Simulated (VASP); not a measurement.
# Ti2Ga3 (P4/m) in VASP: single point with r2SCAN

Aim: the single point of Ti2Ga3 with r2SCAN.

All numbers are computed with VASP 6.6.1; they aren't measurements. Logs are shortened: lines on timing, memory, paths and dates and some standing lists are left out, and cuts for length are marked.

### Step 1. The cell of the first run

It takes space group P4/m (No. 83, tetragonal). Conventional cell: a = 6.204 Å, b = 6.204 Å, c = 3.951 Å, α = 90.00°, β = 90.00°, γ = 90.00°. Within 3.5 Å of Ti (site symmetry m) lie 9 Ga at 2.62 to 2.84 Å and 3 Ti at 2.89 to 2.90 Å. Ga (site symmetry 4/m) has 4 Ga at 2.71 Å and 8 Ti at 2.84 Å within 3.6 Å. Ga (site symmetry 4/m) has 4 Ti at 2.62 Å and 8 Ga at 2.86 Å within 3.5 Å. Ga (site symmetry m) has 6 Ga at 2.61 to 2.92 Å and 6 Ti at 2.69 to 2.82 Å within 3.4 Å.

### Step 2. Single point, r2SCAN

The input, POSCAR:

```
Ti2Ga3
1.0
    6.2039681400      0.0000000000      0.0000000000
    0.0000000000      6.2039681400      0.0000000000
    0.0000000000      0.0000000000      3.9505330100
Ti Ga
4 6
Direct
    0.3035290230      0.1268239744      0.5000000000
    0.8731760256      0.3035290230      0.5000000000
    0.6964709770      0.8731760256      0.5000000000
    0.1268239744      0.6964709770      0.5000000000
    0.0000000000      0.0000000000      0.0000000000
    0.5000000000      0.5000000000      0.5000000000
    0.1832870927      0.3962711412      0.0000000000
    0.6037288588      0.1832870927      0.0000000000
    0.8167129073      0.6037288588      0.0000000000
    0.3962711412      0.8167129073      0.0000000000
```

The input, INCAR.step1:

```
SYSTEM = Ti2Ga3
ALGO = Normal
EDIFF = 1E-4
ENCUT = 520
GGA = PE
ISMEAR = -1
KPAR = 4
LASPH = .True.
LCHARG = .False.
LREAL = .False.
LWAVE = .True.
NBANDS = 74
NELM = 80
PREC = Accurate
SIGMA = 0.1
```

The input, INCAR.step2:

```
SYSTEM = Ti2Ga3
ALGO = Normal
EDIFF = 1E-6
ENCUT = 520
ISIF = 2
ISMEAR = -1
ISTART = 1
KPAR = 4
LASPH = .True.
LCHARG = .False.
LMIXTAU = .True.
LREAL = .False.
LWAVE = .False.
METAGGA = R2SCAN
NBANDS = 74
NELM = 80
PREC = Accurate
SIGMA = 0.1
```

The input, KPOINTS:

```
k-points
0
Gamma
  6 6 9
  0 0 0
```

Potentials or basis: VASP PAW PBE potentials, release 64 (Ti_sv, Ga_d).

Run with:

```bash
$ cat potpaw_PBE.64/Ti_sv/POTCAR potpaw_PBE.64/Ga_d/POTCAR > POTCAR
$ cp INCAR.step1 INCAR
$ mpirun -np 4 vasp_std > vasp.out
$ cp INCAR.step2 INCAR
$ mpirun -np 4 vasp_std > vasp.out
```

OUTCAR:

```text
SYSTEM = Ti2Ga3
   EDIFF = 1E-6
   ENCUT = 520
   ISIF = 2
   ISMEAR = -1
   ISTART = 1
   LASPH = .True.
   LREAL = .False.
   METAGGA = R2SCAN
   NELM = 80
   PREC = Accurate

 ion  position               nearest neighbor table
   1  0.304  0.127  0.500-   6 2.62   7 2.69   7 2.69   8 2.74   8 2.74  10 2.82  10 2.82   5 2.84
                             5 2.84   4 2.89   2 2.89   3 2.90
   2  0.873  0.304  0.500-   6 2.62   8 2.69   8 2.69   9 2.74   9 2.74   7 2.82   7 2.82   5 2.84
                             5 2.84   3 2.89   1 2.89   4 2.90
   3  0.696  0.873  0.500-   6 2.62   9 2.69   9 2.69  10 2.74  10 2.74   8 2.82   8 2.82   5 2.84
                             5 2.84   4 2.89   2 2.89   1 2.90
   4  0.127  0.696  0.500-   6 2.62  10 2.69  10 2.69   7 2.74   7 2.74   9 2.82   9 2.82   5 2.84
                             5 2.84   3 2.89   1 2.89   2 2.90
   5  0.000  0.000  0.000-   7 2.71   8 2.71   9 2.71  10 2.71   1 2.84   2 2.84   3 2.84   4 2.84
                             1 2.84   2 2.84   3 2.84   4 2.84
   6  0.500  0.500  0.500-   1 2.62   2 2.62   3 2.62   4 2.62   7 2.86   8 2.86   9 2.86  10 2.86
                             7 2.86   8 2.86   9 2.86  10 2.86
   7  0.183  0.396  0.000-   9 2.61   1 2.69   1 2.69   5 2.71   4 2.74   4 2.74   2 2.82   2 2.82
                             6 2.86   6 2.86
   8  0.604  0.183  0.000-  10 2.61   2 2.69   2 2.69   5 2.71   1 2.74   1 2.74   3 2.82   3 2.82
                             6 2.86   6 2.86
   9  0.817  0.604  0.000-   7 2.61   3 2.69   3 2.69   5 2.71   2 2.74   2 2.74   4 2.82   4 2.82
                             6 2.86   6 2.86
  10  0.396  0.817  0.000-   8 2.61   4 2.69   4 2.69   5 2.71   3 2.74   3 2.74   1 2.82   1 2.82
                             6 2.86   6 2.86

  LATTYP: Found a simple tetragonal cell.
 ALAT       =     6.2039681400
 C/A-ratio  =     0.6367751930

  Lattice vectors:

 A1 = (   6.2039681400,   0.0000000000,   0.0000000000)
 A2 = (   0.0000000000,   6.2039681400,   0.0000000000)
 A3 = (   0.0000000000,   0.0000000000,   3.9505330100)

Analysis of symmetry for initial positions (statically):
=====================================================================
 Subroutine PRICEL returns:
 Original cell was already a primitive cell.

 Routine SETGRP: Setting up the symmetry group for a
 simple tetragonal supercell.

 Subroutine GETGRP returns: Found  8 space group operations
 (whereof  8 operations were pure point group operations)
 out of a pool of 16 trial point group operations.

The static configuration has the point symmetry C_4h.

Analysis of symmetry for dynamics (positions and initial velocities):
=====================================================================
 Subroutine PRICEL returns:
 Original cell was already a primitive cell.

[... 138 lines left out ...]
   ISMEAR =    -1;   SIGMA  =   0.10  broadening in eV -4-tet -1-fermi 0-gaus
   EFERMI_NEDOS =   21; number of points for ismear=-14 and -15
   IALGO  =     38    algorithm
   IMIX   =      4    mixing-type and parameters
     AMIX     =   0.40;   BMIX     =  1.00
     AMIX_MAG =   1.60;   BMIX_MAG =  1.00
  volume/ion in A,a.u.               =      15.21       102.61
  Fermi-wavevector in a.u.,A,eV,Ry     =   1.537683  2.905799 32.170543  2.364468
  Thomas-Fermi vector in A             =   2.644157
   LORBIT       =      0    0 simple, 1 ext, 2 COOP (PROOUT), +10 PAW based schemes
   METAGGA = R2SCAN    functional components
   LHFCALC =     F    Hartree Fock is set to
   AEXX    =    0.0000 exact exchange contribution
   IVDW    =     0    specifies the selected vdW correction
   LEPSILON=     F    determine dielectric tensor
   LRPA    =     F    only Hartree local field effects (RPA)
 non-spin polarized calculation
  energy-cutoff  :      520.00
  volume of cell :      152.05
 maximum number of plane-waves:      4129
 NGX is ok and might be reduce to    48
   NGX = 23   NGY = 23   NGZ = 15

 number of electron     125.9999960 magnetization

 Free energy of the ion-electron system (eV)
  ---------------------------------------------------
  ext. energy  EPLUGINS =         0.00000000
  ---------------------------------------------------
  free energy    TOTEN  =      -125.63951068 eV

  energy without entropy =     -125.48445857  energy(sigma->0) =     -125.56198462

 E-fermi :   8.3859     XC(G=0): -13.3289

 val. band max:        8.3766373036   @ k =   0.3333   0.0000   0.1111
 cond. band min:       8.3875630313   @ k =   0.3333   0.0000   0.4444
 fundamental gap:      0.0109257277
 Fermi energy:         8.3859172305

 k-point     1 :       0.0000    0.0000    0.0000
  band No.  band energies     occupation
      1     -50.7428      2.00000
      2     -50.6955      2.00000
      3     -50.6955      2.00000
      4     -50.6932      2.00000
      5     -26.1024      2.00000
      6     -26.0878      2.00000
[... 1837 lines left out ...]
     73      10.9330      0.00000
     74      11.2909      0.00000

 [... further k-points ...]

------------------------ aborting loop because EDIFF is reached ----------------------------------------

  FORCE on cell =-STRESS in cart. coord.  units (eV):
  Direction    XX          YY          ZZ          XY          YZ          ZX
  --------------------------------------------------------------------------------------
  -------------------------------------------------------------------------------------
  Total        2.5117345      2.5117345      2.5347369     -0.0000036     -0.0000000     -0.0000000
  in kB       26.4660732     26.4660732     26.7084484     -0.0000378     -0.0000000     -0.0000000
  external PRESSURE =      26.5468649 kB  Pullay stress =       0.0000000 kB

 VOLUME and BASIS-vectors are now :
 -----------------------------------------------------------------------------
  energy-cutoff  :      520.00
  volume of cell :      152.05
      direct lattice vectors                 reciprocal lattice vectors
     6.203968140  0.000000000  0.000000000     0.161187159  0.000000000  0.000000000
     0.000000000  6.203968140  0.000000000     0.000000000  0.161187159  0.000000000
     0.000000000  0.000000000  3.950533010     0.000000000  0.000000000  0.253130400

 POSITION                                       TOTAL-FORCE (eV/Angst)
 -----------------------------------------------------------------------------------
      1.88308      0.78681      1.97527        -0.001732     -0.004026     -0.000000
      5.41716      1.88308      1.97527         0.004026     -0.001732      0.000000
      4.32088      5.41716      1.97527         0.001732      0.004026      0.000000
      0.78681      4.32088      1.97527        -0.004026      0.001732     -0.000000
      0.00000      0.00000      0.00000        -0.000000      0.000000      0.000000
      3.10198      3.10198      1.97527        -0.000000      0.000000      0.000000
      1.13711      2.45845      0.00000         0.010679     -0.002494      0.000000
      3.74551      1.13711      0.00000         0.002494      0.010679      0.000000
      5.06686      3.74551      0.00000        -0.010679      0.002494      0.000000
      2.45845      5.06686      0.00000        -0.002494     -0.010679     -0.000000
 -----------------------------------------------------------------------------------
    total drift:                                0.000000     -0.000000      0.000000

  FREE ENERGIE OF THE ION-ELECTRON SYSTEM (eV)
  ---------------------------------------------------
  free  energy   TOTEN  =      -125.6395106757 eV

  energy  without entropy=     -125.4844585701  energy(sigma->0) =     -125.56198462
```

OUTCAR.step1:

```text
SYSTEM = Ti2Ga3
   EDIFF = 1E-4
   ENCUT = 520
   GGA = PE
   ISMEAR = -1
   LASPH = .True.
[... 2111 lines left out ...]
      3.74551      1.13711      0.00000        -0.000992      0.042129      0.000000
      5.06686      3.74551      0.00000        -0.042129     -0.000992      0.000000
      2.45845      5.06686      0.00000         0.000992     -0.042129     -0.000000
 -----------------------------------------------------------------------------------
    total drift:                                0.000000     -0.000000      0.000000

  FREE ENERGIE OF THE ION-ELECTRON SYSTEM (eV)
  ---------------------------------------------------
  free  energy   TOTEN  =       -53.3098622478 eV

  energy  without entropy=      -53.1380083439  energy(sigma->0) =      -53.22393530
```

Run time: 8.2 min. Hardware: 4 MPI ranks of Intel Xeon Platinum 8375C at 2.90GHz (Ice Lake), shared host; peak memory 0.59 GiB.

What came out:

- Free energy: -125.6395 eV
- Pressure: 2.7 GPa
- Largest force: 0.011 eV/Å
- Band gap on the k mesh: zero (bands 63 and 64 overlap by 1.06 eV)

Forces in eV/Å, atoms in the order of the input:
```
Ti  -0.002 -0.004  0.000
Ti   0.004 -0.002  0.000
Ti   0.002  0.004  0.000
Ti  -0.004  0.002  0.000
Ga   0.000  0.000  0.000
Ga   0.000  0.000  0.000
Ga   0.011 -0.002  0.000
Ga   0.002  0.011  0.000
Ga  -0.011  0.002  0.000
Ga  -0.002 -0.011  0.000
```

Levels at points of the mesh, in eV from the Fermi level:
| k point | band 61 | band 62 | band 63 | band 64 | band 65 | band 66 |
| --- | --- | --- | --- | --- | --- | --- |
| (0.00, 0.00, 0.00) | -0.67 | -0.53 | -0.53 | -0.41 | 1.07 | 1.17 |
| (0.50, 0.00, 0.00) | -0.88 | -0.79 | -0.66 | 0.30 | 0.43 | 0.74 |
| (0.50, 0.50, 0.00) | -1.23 | -1.04 | -0.73 | -0.73 | 0.80 | 0.80 |

Caveat: the PAW data sets were made with another functional, which shifts forces and pressure a little.
